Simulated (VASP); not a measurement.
**FeI2: the relaxed cell at several levels**

How close do the usual functionals, with and without dispersion, come to the cell of FeI2? The levels: LDA, PBEsol, r2SCAN, r2SCAN + rVV10, vdW-DF-cx, rev-vdW-DF2 and BLYP + D3(BJ). The start is a cell from a database of measured crystal structures.

Main program and level: VASP 6.6.1; LDA, DFT+U (Fe d 4 eV), spin-polarised from a ferromagnetic start (one magnetic atom a cell); plane waves and PAW (Fe, I), in the first sound run; inputs show where later runs differ.

The database entry behind the starting cell has ideal inner coordinates that were not refined, so it need not match the best structure at ambient conditions.

### 1. The starting structure

It takes space group P-3m1 (No. 164, trigonal). The conventional cell has a = 4.040 Å, b = 4.040 Å, c = 6.750 Å, α = 90.00°, β = 90.00°, γ = 120.00°. Fe has 6 I at 2.88 Å nearest. I has 3 Fe at 2.88 Å nearest. Farther neighbours and most contacts between anions are not listed.

Coordinates:

```cif
data_structure
_symmetry_space_group_name_H-M 'P-3m1'
_symmetry_Int_Tables_number 164
_cell_length_a 4.0400
_cell_length_b 4.0400
_cell_length_c 6.7500
_cell_angle_alpha 90.000
_cell_angle_beta 90.000
_cell_angle_gamma 120.000
_cell_volume 95.41
loop_
_atom_site_label
_atom_site_type_symbol
_atom_site_symmetry_multiplicity
_atom_site_Wyckoff_symbol
_atom_site_fract_x
_atom_site_fract_y
_atom_site_fract_z
_atom_site_occupancy
Fe1 Fe 1 a 0.00000 0.00000 0.00000 1
I1 I 2 d 0.33333 0.66667 0.25000 1
```

### 2. Magnetic order: ferromagnetic

The properties of a magnet depend on its order, so a few collinear patterns are compared first on the cell as listed, beginning with all moments parallel. LDA, the lowest rung, knows the local density alone. A Hubbard U penalises fractional filling of the localised shell, which semilocal functionals favour.

The input, INCAR:

```
SYSTEM = FeI2
PREC = Accurate
ENCUT = 400
EDIFF = 1E-06
NELM = 100
ISMEAR = -1
SIGMA = 0.05
LREAL = .FALSE.
ALGO = Normal
GGA = CA
NBANDS = 20
ISPIN = 2
MAGMOM = 3 0 0
LDAU = .TRUE.
LDAUTYPE = 2
LDAUL = 2 -1
LDAUU = 4 0
LDAUJ = 0 0
LDAUPRINT = 1
LASPH = .TRUE.
LMAXMIX = 4
LORBIT = 11
LWAVE = .FALSE.
LCHARG = .FALSE.
KPAR = 8
ISIF = 2
```

The input, POSCAR:

```
FeI2
1.0
    4.0400000000      0.0000000000      0.0000000000
   -2.0200000000      3.4987426313      0.0000000000
    0.0000000000      0.0000000000      6.7500000000
Fe I
1 2
Direct
    0.0000000000      0.0000000000      0.0000000000
    0.3333333333      0.6666666667      0.2500000000
    0.6666666667      0.3333333333      0.7500000000
```

The input, KPOINTS:

```
Automatic mesh
0
Gamma
6 6 4
0 0 0
```

PAW data sets: Fe and I (PBE family, release 64).

Launch:

```
mpirun -np 8 vasp_std
```

What it wrote:

```text
[banner, memory and clock lines left out]
running    8 mpi-ranks, on    1 nodes
 distrk:  each k-point on    1 cores,    8 groups
 distr:  one band on    1 cores,    1 groups

 POSCAR found type information on POSCAR FeI
 POSCAR found :  2 types and       3 ions
|                                                                             |
|           W    W    AA    RRRRR   N    N  II  N    N   GGGG   !!!           |
|           W    W   A  A   R    R  NN   N  II  NN   N  G    G  !!!           |
|           W    W  A    A  R    R  N N  N  II  N N  N  G       !!!           |
|           W WW W  AAAAAA  RRRRR   N  N N  II  N  N N  G  GGG   !            |
|           WW  WW  A    A  R   R   N   NN  II  N   NN  G    G                |
|           W    W  A    A  R    R  N    N  II  N    N   GGGG   !!!           |
|                                                                             |
|     For optimal performance we recommend to set                             |
|       NCORE = 2 up to number-of-cores-per-socket                            |
|     NCORE specifies how many cores store one orbital (NPAR=cpu/NCORE).      |
|     This setting can greatly improve the performance of VASP for DFT.       |
|     The default, NCORE=1 might be grossly inefficient on modern             |
|     multi-core architectures or massively parallel machines. Do your        |
|     Unfortunately you need to use the default for GW and RPA                |
|     calculations (for HF NCORE is supported but not extensively tested      |
|     yet).                                                                   |
|                                                                             |

|                                                                             |
|               ----> ADVICE to this user running VASP <----                  |
|                                                                             |
|     You enforced a specific xc type in the INCAR file but a different       |
|     [... a line on the potential file left out ...]
|     I HOPE YOU KNOW WHAT YOU ARE DOING!                                     |
|                                                                             |

 LDA part: xc-table for (Slater(with rela. corr.)+CA(PZ))
 , standard interpolation
 POSCAR, INCAR and KPOINTS ok, starting setup
 FFT: planning ... GRIDC
 FFT: planning ... GRID_SOFT
 FFT: planning ... GRID
 WAVECAR not read
 entering main loop
       N       E                     dE             d eps       ncg     rms          rms(c)
DAV:   1     0.120733763479E+03    0.12073E+03   -0.73196E+03  1928   0.755E+02
DAV:   2    -0.746779408846E+00   -0.12148E+03   -0.11397E+03  2004   0.181E+02
DAV:   3    -0.109933038420E+02   -0.10247E+02   -0.10119E+02  2544   0.629E+01
DAV:   4    -0.112784280228E+02   -0.28512E+00   -0.28491E+00  2564   0.108E+01
DAV:   5    -0.112824875633E+02   -0.40595E-02   -0.40591E-02  2448   0.125E+00    0.134E+01
DAV:   6    -0.106829847012E+02    0.59950E+00   -0.13185E+01  2284   0.653E+01    0.155E+01
DAV:   7    -0.106847830699E+02   -0.17984E-02   -0.19006E+00  2332   0.196E+01    0.580E+00
DAV:   8    -0.108317614873E+02   -0.14698E+00   -0.11729E+00  2892   0.424E+00    0.402E+00
DAV:   9    -0.112325830943E+02   -0.40082E+00   -0.19281E+00  2664   0.783E+00    0.235E+00
DAV:  10    -0.113320048329E+02   -0.99422E-01   -0.61605E-02  2400   0.403E+00    0.102E+00
DAV:  11    -0.113739040569E+02   -0.41899E-01   -0.30395E-02  2436   0.192E+00    0.388E-01
DAV:  12    -0.113766230828E+02   -0.27190E-02   -0.22974E-03  2564   0.540E-01    0.224E-01
DAV:  13    -0.113780273312E+02   -0.14042E-02   -0.80941E-04  2636   0.326E-01    0.666E-02
DAV:  14    -0.113781147422E+02   -0.87411E-04   -0.21191E-04  2796   0.154E-01    0.303E-02
DAV:  15    -0.113781352602E+02   -0.20518E-04   -0.23160E-05  2560   0.656E-02    0.120E-02
DAV:  16    -0.113781385855E+02   -0.33254E-05   -0.29666E-06  2056   0.159E-02    0.508E-03
DAV:  17    -0.113781389019E+02   -0.31636E-06   -0.56836E-07  1412   0.731E-03
   1 F= -.11378139E+02 E0= -.11378139E+02  d E =-.470666E-07  mag=     3.9999
```

Run time: 10 s. Hardware: 8 MPI ranks of AMD EPYC 9R14 (Zen 4), shared host; peak memory 1.7 GiB; 76 s of CPU time.

Lines that name or quote the potential files are left out of all logs, and their timing lines are given in words.

Parts of OUTCAR (step 2):

```text
ion  position               nearest neighbor table
   1  0.000  0.000  0.000-   2 2.88   3 2.88   3 2.88   2 2.88   3 2.88   2 2.88
   2  0.333  0.667  0.250-   1 2.88   1 2.88   1 2.88
   3  0.667  0.333  0.750-   1 2.88   1 2.88   1 2.88

  LATTYP: Found a hexagonal cell.
 ALAT       =     4.0400000000
 C/A-ratio  =     1.6707920792

 Subroutine GETGRP returns: Found 12 space group operations
 (whereof 12 operations were pure point group operations)

The static configuration has the point symmetry D_3d.

 Found     24 irreducible k-points:

   k-points           NKPTS =     24   k-points in BZ     NKDIM =     24   number of bands    NBANDS=     20

   dimension x,y,z NGX =    28 NGY =   28 NGZ =   48
   dimension x,y,z NGXF=    56 NGYF=   56 NGZF=   96

   ENCUT  =  400.0 eV  29.40 Ry    5.42 a.u.   6.59  6.59 11.01*2*pi/ulx,y,z

   NELECT =      22.0000    total number of electrons

 k-points in reciprocal lattice and weights: Automatic mesh
   0.00000000  0.00000000  0.00000000       0.007
   0.16666667 -0.00000000  0.00000000       0.042
   0.33333333  0.00000000  0.00000000       0.042
   0.50000000  0.00000000  0.00000000       0.021
   0.16666667  0.16666667  0.00000000       0.042
   0.33333333  0.16666667  0.00000000       0.083
   0.33333333  0.33333333  0.00000000       0.014
   0.00000000  0.00000000  0.25000000       0.014
   0.16666667 -0.00000000  0.25000000       0.042
[...]
0.33333333  0.16666667  0.50000000       0.083
   0.33333333  0.33333333  0.50000000       0.014

atom =   1  type =  1  l = 2

 onsite density matrix

spin component  1

  0.9627  0.0000  0.0000 -0.0110  0.0000
  0.0000  0.9699 -0.0000 -0.0000 -0.0110
  0.0000 -0.0000  0.9490  0.0000  0.0000
 -0.0110 -0.0000  0.0000  0.9699 -0.0000
  0.0000 -0.0110  0.0000 -0.0000  0.9627

spin component  2

  0.0703 -0.0000 -0.0000 -0.0585 -0.0000
 -0.0000  0.0912 -0.0000  0.0000 -0.0585
 -0.0000 -0.0000  0.9278 -0.0000  0.0000
 -0.0585  0.0000 -0.0000  0.0912  0.0000
 -0.0000 -0.0585  0.0000  0.0000  0.0703

 occupancies and eigenvectors

  o =  0.0214  v =  0.0000  0.0000  0.0000  0.0000  0.0000  0.7667  0.0000 -0.0000  0.6420  0.0000      0.0000  0.0000  0.0000  0.0000  0.0000  0.0000  0.0000  0.0000  0.0000  0.0000
  o =  0.0214  v =  0.0000  0.0000  0.0000  0.0000  0.0000  0.0000 -0.6420  0.0000  0.0000 -0.7667      0.0000  0.0000  0.0000  0.0000  0.0000  0.0000  0.0000  0.0000  0.0000  0.0000
  o =  0.1401  v =  0.0000  0.0000  0.0000  0.0000  0.0000  0.6420 -0.0000 -0.0000 -0.7667 -0.0000      0.0000  0.0000  0.0000  0.0000  0.0000  0.0000  0.0000  0.0000  0.0000  0.0000
  o =  0.1401  v =  0.0000  0.0000  0.0000  0.0000  0.0000  0.0000  0.7667  0.0000  0.0000 -0.6420      0.0000  0.0000  0.0000  0.0000  0.0000  0.0000  0.0000  0.0000  0.0000  0.0000
  o =  0.9278  v =  0.0000  0.0000  0.0000  0.0000  0.0000  0.0000 -0.0000  1.0000 -0.0000  0.0000      0.0000  0.0000  0.0000  0.0000  0.0000  0.0000  0.0000  0.0000  0.0000  0.0000
  o =  0.9490  v = -0.0000 -0.0000  1.0000 -0.0000 -0.0000  0.0000  0.0000  0.0000  0.0000  0.0000      0.0000  0.0000  0.0000  0.0000  0.0000  0.0000  0.0000  0.0000  0.0000  0.0000
  o =  0.9547  v = -0.8098 -0.0000 -0.0000 -0.5867 -0.0000  0.0000  0.0000  0.0000  0.0000  0.0000      0.0000  0.0000  0.0000  0.0000  0.0000  0.0000  0.0000  0.0000  0.0000  0.0000
  o =  0.9547  v = -0.0000  0.5867  0.0000 -0.0000  0.8098  0.0000  0.0000  0.0000  0.0000  0.0000      0.0000  0.0000  0.0000  0.0000  0.0000  0.0000  0.0000  0.0000  0.0000  0.0000
  o =  0.9779  v = -0.5867  0.0000 -0.0000  0.8098 -0.0000  0.0000  0.0000  0.0000  0.0000  0.0000      0.0000  0.0000  0.0000  0.0000  0.0000  0.0000  0.0000  0.0000  0.0000  0.0000
  o =  0.9779  v =  0.0000  0.8098 -0.0000 -0.0000 -0.5867  0.0000  0.0000  0.0000  0.0000  0.0000      0.0000  0.0000  0.0000  0.0000  0.0000  0.0000  0.0000  0.0000  0.0000  0.0000

 average (electrostatic) potential at core
       1 -46.0521       2 -91.8372       3 -91.8372

 E-fermi :   3.8290

 spin component 1
 k-point     1 :       0.0000    0.0000    0.0000
  band No.  band energies     occupation
    ...
      9       2.6627      1.00000
     10       2.7366      1.00000
     11       2.7366      1.00000
     12       2.9225      1.00000
     13       2.9225      1.00000
     14       6.2185      0.00000
     15       7.6130      0.00000
     16       9.5654      0.00000
     17       9.5654      0.00000
     18      11.0952      0.00000
    ...

 k-point     2 :       0.1667   -0.0000    0.0000
  band No.  band energies     occupation
    ...
      9       1.4061      1.00000
     10       2.0357      1.00000
     11       2.2049      1.00000
     12       2.7485      1.00000
     13       3.0458      1.00000
     14       7.1817      0.00000
     15       8.2332      0.00000
     16       9.0931      0.00000
     17       9.9037      0.00000
     18      10.5510      0.00000
    ...

 k-point     3 :       0.3333    0.0000    0.0000
  band No.  band energies     occupation
    ...
      9       0.2226      1.00000
     10       0.7822      1.00000
     11       1.5566      1.00000
     12       2.5043      1.00000
     13       2.9648      1.00000
     14       6.6325      0.00000
     15       8.1827      0.00000
     16       8.8572      0.00000
     17       9.7612      0.00000
     18      10.3392      0.00000
    ...

 k-point     4 :       0.5000    0.0000    0.0000
  band No.  band energies     occupation
    ...
      9      -0.2998      1.00000
     10       0.5019      1.00000
     11       1.2833      1.00000
     12       2.1366      1.00000
     13       2.9038      1.00000
     14       6.2069      0.00000
     15       7.9925      0.00000
     16       8.4576      0.00000
     17       9.5468      0.00000
     18      10.6376      0.00000
    ...

 k-point     5 :       0.1667    0.1667    0.0000
  band No.  band energies     occupation
    ...
      9       0.6627      1.00000
     10       0.7221      1.00000
     11       2.1405      1.00000
     12       2.1723      1.00000
     13       2.7762      1.00000
     14       7.2011      0.00000
     15       8.8573      0.00000
     16       9.4314      0.00000
     17       9.8544      0.00000
     18       9.9245      0.00000
    ...

 k-point     6 :       0.3333    0.1667    0.0000
  band No.  band energies     occupation
    ...
      9       0.0101      1.00000
     10       0.6084      1.00000
     11       1.0921      1.00000
     12       1.9872      1.00000
     13       2.3123      1.00000
     14       6.4151      0.00000
     15       9.1073      0.00000
     16       9.1734      0.00000
     17       9.7078      0.00000
     18      10.6597      0.00000
    ...

  Total       -1.7600181     -1.7600181     -2.3248524      0.0000000     -0.0000000     -0.0000000
  in kB      -29.5549740    -29.5549740    -39.0399127      0.0000000     -0.0000000     -0.0000000
  external PRESSURE =     -32.7166203 kB  Pullay stress =       0.0000000 kB

  energy-cutoff  :      400.00
  volume of cell :       95.41
      direct lattice vectors                 reciprocal lattice vectors
     4.040000000  0.000000000  0.000000000     0.247524752  0.142908482  0.000000000
    -2.020000000  3.498742631  0.000000000     0.000000000  0.285816965  0.000000000
     0.000000000  0.000000000  6.750000000     0.000000000  0.000000000  0.148148148

 POSITION                                       TOTAL-FORCE (eV/Angst)
 -----------------------------------------------------------------------------------
      0.00000      0.00000      0.00000         0.000000      0.000000      0.000000
     -0.00000      2.33250      1.68750         0.000000      0.000000     -0.639833
      2.02000      1.16625      5.06250        -0.000000     -0.000000      0.639833
 -----------------------------------------------------------------------------------
    total drift:                               -0.000000     -0.000000     -0.000000

  FREE ENERGIE OF THE ION-ELECTRON SYSTEM (eV)
  ---------------------------------------------------
  free  energy   TOTEN  =       -11.3781389019 eV

  energy  without entropy=      -11.3781388548  energy(sigma->0) =      -11.37813888

 total charge
# of ion       s       p       d       tot
------------------------------------------
    1        0.296   0.264   6.048   6.608
    2        1.514   2.750   0.019   4.284
    3        1.514   2.750   0.019   4.284
--------------------------------------------------
tot          3.324   5.765   6.086  15.175

 magnetization (x)
# of ion       s       p       d       tot
------------------------------------------
    1        0.027   0.020   3.559   3.606
    2        0.006   0.087   0.002   0.095
    3        0.006   0.087   0.002   0.095
--------------------------------------------------
tot          0.039   0.195   3.563   3.796

[... 6 further parts left out ...]
```

The gap is read on the k-mesh alone, so it is an upper bound where the band edges lie off the mesh. Direct gaps are counted within one spin. The valence top and the conduction bottom belong to opposite spins. The PAW data sets were made with PBE, though LDA sets exist; this is a small mismatch. At this level the cell is under a tension of 3.3 GPa, so at these settings it is away from equilibrium.

This step gave:

```yaml
scf_cycles: 17
electrons: 22
bands: 20
irreducible_k_points: 24
symmetry_operations: 12
free_energy_toten: -11.38 eV
fermi_energy: 3.829 eV
pressure: -3.272 GPa
moment_of_the_cell_from_the_last_line_of_the_log: 4.000 μB
metallic: no
valence_top_at_k: 0, 0, 0.5
conduction_bottom_at_k: 0.5, 0, 0
least_direct_gap_on_the_k_mesh_within_one_spin: 2.068 eV
gap_on_the_k_mesh: 1.513 eV
```

Spin moment in the PAW sphere by atom:

```csv
atom,spin moment in the PAW sphere (μB)
Fe1,3.61
I2,0.10
I3,0.10
```

Force by atom:

| atom | x (eV/Å) | y (eV/Å) | z (eV/Å) | size |
| --- | --- | --- | --- | --- |
| Fe1 | 0.000 | 0.000 | 0.000 | 0.000 |
| I2 | 0.000 | 0.000 | -0.640 | 0.640 |
| I3 | 0.000 | 0.000 | 0.640 | 0.640 |

The run ends ferromagnetic with a largest moment of 3.61 μB, and the mesh shows a gap of 1.51 eV.

(Part 1 of 7 ends here.)

[Lines on the potential files, build, host, timing and source positions are cut from VASP's logs without a mark.]

[Logs are printed without paths, hosts, clocks, repeated set-up lines and the standing remarks that a program may print on its own settings, such as how far it seeks lower states.]

[Hosts, paths, dates, database ids (printed as entryN), source tags and the programs' standing remarks are cut or masked in the printed files.]

[A measured line is paired with the nearest computed mode of its activity, which favours agreement.]

[In band tables of VASP the shares of atoms and orbitals are scaled to a sum of 1 inside the atoms' spheres.]
